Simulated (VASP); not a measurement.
# CsI: input slips in a relaxation and what they do, part 2 of 2

Some relaxations of CsI get a fault in the input on purpose. Which of them show, and how? The starting structure is a measured crystal structure from the Crystallography Open Database.

VASP 6.6.1.

Results so far: reference 46.00 Å³ an atom; a k mesh far too coarse 49.75 Å³ an atom.

## Step 5: Relaxation with a smearing far too wide

Level of this step: PBEsol; plane waves and PAW (Cs_sv, I) (VASP).

A slip made on purpose: a smearing far too wide. Against step 2 the input has SIGMA = 2 (also changed: NELM).

File INCAR:

```
SYSTEM = CsI
PREC = Accurate
ENCUT = 450
EDIFF = 1E-06
NELM = 60
ISMEAR = 0
SIGMA = 2
LREAL = .FALSE.
ALGO = Normal
GGA = PS
NBANDS = 14
LORBIT = 11
LWAVE = .FALSE.
LCHARG = .FALSE.
KPAR = 2
IBRION = 2
NSW = 50
ISIF = 3
EDIFFG = -0.01
```

File POSCAR:

```
CsI
1.0
    4.5667000000      0.0000000000      0.0000000000
    0.0000000000      4.5667000000      0.0000000000
    0.0000000000      0.0000000000      4.5667000000
Cs I
1 1
Direct
    0.0000000000      0.0000000000      0.0000000000
    0.5000000000      0.5000000000      0.5000000000
```

File KPOINTS:

```
Automatic mesh
0
Gamma
6 6 6
0 0 0
```

Potentials, in the order of the species: Cs_sv and I (PBE family, release 64).

Command:

```
$ mpirun -np 2 vasp_std
```

The program printed:

```text
[... set-up lines as in an earlier step ...]
 entering main loop
       N       E                     dE             d eps       ncg     rms          rms(c)
DAV:   1     0.824932944916E+02    0.82493E+02   -0.55550E+03   560   0.836E+02
DAV:   2     0.794715642065E+00   -0.81699E+02   -0.75448E+02   828   0.141E+02
DAV:   3    -0.589840013398E+01   -0.66931E+01   -0.66646E+01   746   0.452E+01
DAV:   4    -0.598562410028E+01   -0.87224E-01   -0.87212E-01   704   0.643E+00
[...]
DAV:  10    -0.589165718437E+01    0.42535E-04   -0.12588E-04   680   0.703E-02    0.149E-02
DAV:  11    -0.589165767592E+01   -0.49155E-06   -0.27445E-05   680   0.266E-02    0.456E-03
DAV:  12    -0.589165703246E+01    0.64347E-06   -0.32087E-06   680   0.111E-02
   1 F= -.58916570E+01 E0= -.55366300E+01  d E =-.589166E+01
[...]
N       E                     dE             d eps       ncg     rms          rms(c)
DAV:   1    -0.589620942110E+01   -0.45517E-02   -0.68046E-02   608   0.135E+00    0.278E-01
[...]
DAV:   4    -0.589219146967E+01    0.41378E-05   -0.31128E-05   610   0.341E-02    0.579E-02
DAV:   5    -0.589218802705E+01    0.34426E-05   -0.18757E-05   668   0.235E-02    0.527E-03
DAV:   6    -0.589218829160E+01   -0.26455E-06   -0.22333E-06   552   0.828E-03
   2 F= -.58921883E+01 E0= -.55395952E+01  d E =-.531259E-03
 trial-energy change:   -0.000531  1 .order   -0.000522   -0.000624   -0.000420
 step:   2.2840(harm=  3.0672)  dis= 0.00000  next Energy=    -5.892477 (dE=-0.820E-03)
[...]
N       E                     dE             d eps       ncg     rms          rms(c)
DAV:   1    -0.589914152764E+01   -0.69535E-02   -0.11223E-01   602   0.174E+00    0.356E-01
DAV:   2    -0.589390392473E+01    0.52376E-02   -0.63610E-03   578   0.426E-01    0.161E-01
DAV:   3    -0.589249001074E+01    0.14139E-02   -0.40572E-03   584   0.322E-01    0.824E-02
DAV:   4    -0.589248299349E+01    0.70173E-05   -0.51512E-05   614   0.439E-02    0.758E-02
DAV:   5    -0.589247644937E+01    0.65441E-05   -0.31376E-05   668   0.304E-02    0.709E-03
DAV:   6    -0.589247656501E+01   -0.11564E-06   -0.38060E-06   584   0.108E-02
   3 F= -.58924766E+01 E0= -.55430532E+01  d E =-.819533E-03
[...]
reached required accuracy - stopping structural energy minimisation
```

The job ended after 17 s (2 MPI ranks of Intel Xeon Platinum 8488C (Sapphire Rapids), shared host; peak memory 0.35 GiB; 28 s of CPU time).

OUTCAR, selected parts (step 5):

```text
  Total       -0.0110206     -0.0110206     -0.0110206      0.0000000     -0.0000000     -0.0000000
  in kB       -0.1882734     -0.1882734     -0.1882734      0.0000000     -0.0000000     -0.0000000
  external PRESSURE =      -0.1882734 kB  Pullay stress =       0.0000000 kB

 POSITION                                       TOTAL-FORCE (eV/Angst)
 -----------------------------------------------------------------------------------
      0.00000      0.00000      0.00000         0.000000      0.000000      0.000000
      2.27167      2.27167      2.27167        -0.000000      0.000000      0.000000
 -----------------------------------------------------------------------------------
    total drift:                                0.000000      0.000000     -0.000000

  FREE ENERGIE OF THE ION-ELECTRON SYSTEM (eV)
  ---------------------------------------------------
  free  energy   TOTEN  =        -5.8924765650 eV

  energy  without entropy=       -5.1936297538  energy(sigma->0) =       -5.54305316

[... 2 parts as in an earlier step ...]

[... 2 further parts left out ...]
[key lines of the parts left out:]
E-fermi :   3.0583
```

With a smearing far too wide the cell ends at 46.892 Å³ an atom, +1.94 % from the reference.

## Step 6: Relaxation with a functional's name that the tag doesn't take

A slip made on purpose: a functional's name that the tag doesn't take. Against step 2 the input has GGA = PBESOL (also changed: NELM).

Edit INCAR of step 5 so:

```diff
@@ -6,6 +6,6 @@
 ISMEAR = 0
-SIGMA = 2
+SIGMA = 0.03
 LREAL = .FALSE.
 ALGO = Normal
-GGA = PS
+GGA = PBESOL
 NBANDS = 14
```

POSCAR is that of step 5.

KPOINTS is that of step 5.

Command:

```
$ mpirun -np 2 vasp_std
```

The program printed:

```text
[banner, memory and clock lines left out]
running    2 mpi-ranks, on    1 nodes
[...]
|                                                                             |
|     EEEEEEE  RRRRRR   RRRRRR   OOOOOOO  RRRRRR      ###     ###     ###     |
|     E        R     R  R     R  O     O  R     R     ###     ###     ###     |
|     E        R     R  R     R  O     O  R     R     ###     ###     ###     |
|     EEEEE    RRRRRR   RRRRRR   O     O  RRRRRR       #       #       #      |
|     E        R   R    R   R    O     O  R   R                               |
|     E        R    R   R    R   O     O  R    R      ###     ###     ###     |
|     EEEEEEE  R     R  R     R  OOOOOOO  R     R     ###     ###     ###     |
|                                                                             |
|     Error: One of the selected functionals does not exist.                  |
|                                                                             |
|       ---->  I REFUSE TO CONTINUE WITH THIS SICK JOB ... BYE!!! <----       |
|                                                                             |

1
1
```

The job ended after 3.6 s (2 MPI ranks).

VASP stopped with this message: “Error: One of the selected functionals does not exist”.

## Step 7: All runs side by side

```tsv
run	ended	volume (Å³/atom)	change (%)	pressure left (GPa)	core minutes
reference	converged	45.998	-	0.0	0.92
a k mesh far too coarse	converged	49.75	8.16	0.0	0.28
too few ionic steps	not converged	-	-	-	0.5
a smearing far too wide	converged	46.892	1.94	-0.02	0.567
a functional's name that the tag doesn't take	stopped by VASP	-	-	-	0.12
```

Core minutes are wall time times ranks, summed over the relaxations behind a row (those for a bulk modulus apart), on shared hosts.

## Step 8: Summary of results

* volume of the reference: 46.00 Å³/atom
* volume against the reference, a k mesh far too coarse: +8.16 %
* volume against the reference, a smearing far too wide: +1.94 %
* run with too few ionic steps: not converged
* run with a functional's name that the tag doesn't take: stopped by VASP

In words: VASP stopped by itself in the run with a functional's name that the tag doesn't take. The run with too few ionic steps didn't converge. Finished, but with signs in the output that stand out against the reference: a smearing far too wide, with the volume changed by +1.9 % (signs: a large entropy term in the energy). Finished, and of the signs looked for here (warnings, stress, forces, entropy, moments, translations away from zero, imaginary modes) none stands out against the reference by the marks set here, though the cell is off: a k mesh far too coarse, with the volume changed by +8.2 %. The reference was restarted once and the runs with a slip weren't, so their cells may not have settled fully. Further runs on this material are not shown.

[Lines on the potential files, build, host, timing and source positions are cut from VASP's logs without a mark.]

[Logs are printed without paths, hosts, clocks, repeated set-up lines and the standing remarks that a program may print on its own settings, such as how far it seeks lower states.]

[Hosts, paths, dates, database ids (printed as entryN), source tags and the programs' standing remarks are cut or masked in the printed files.]
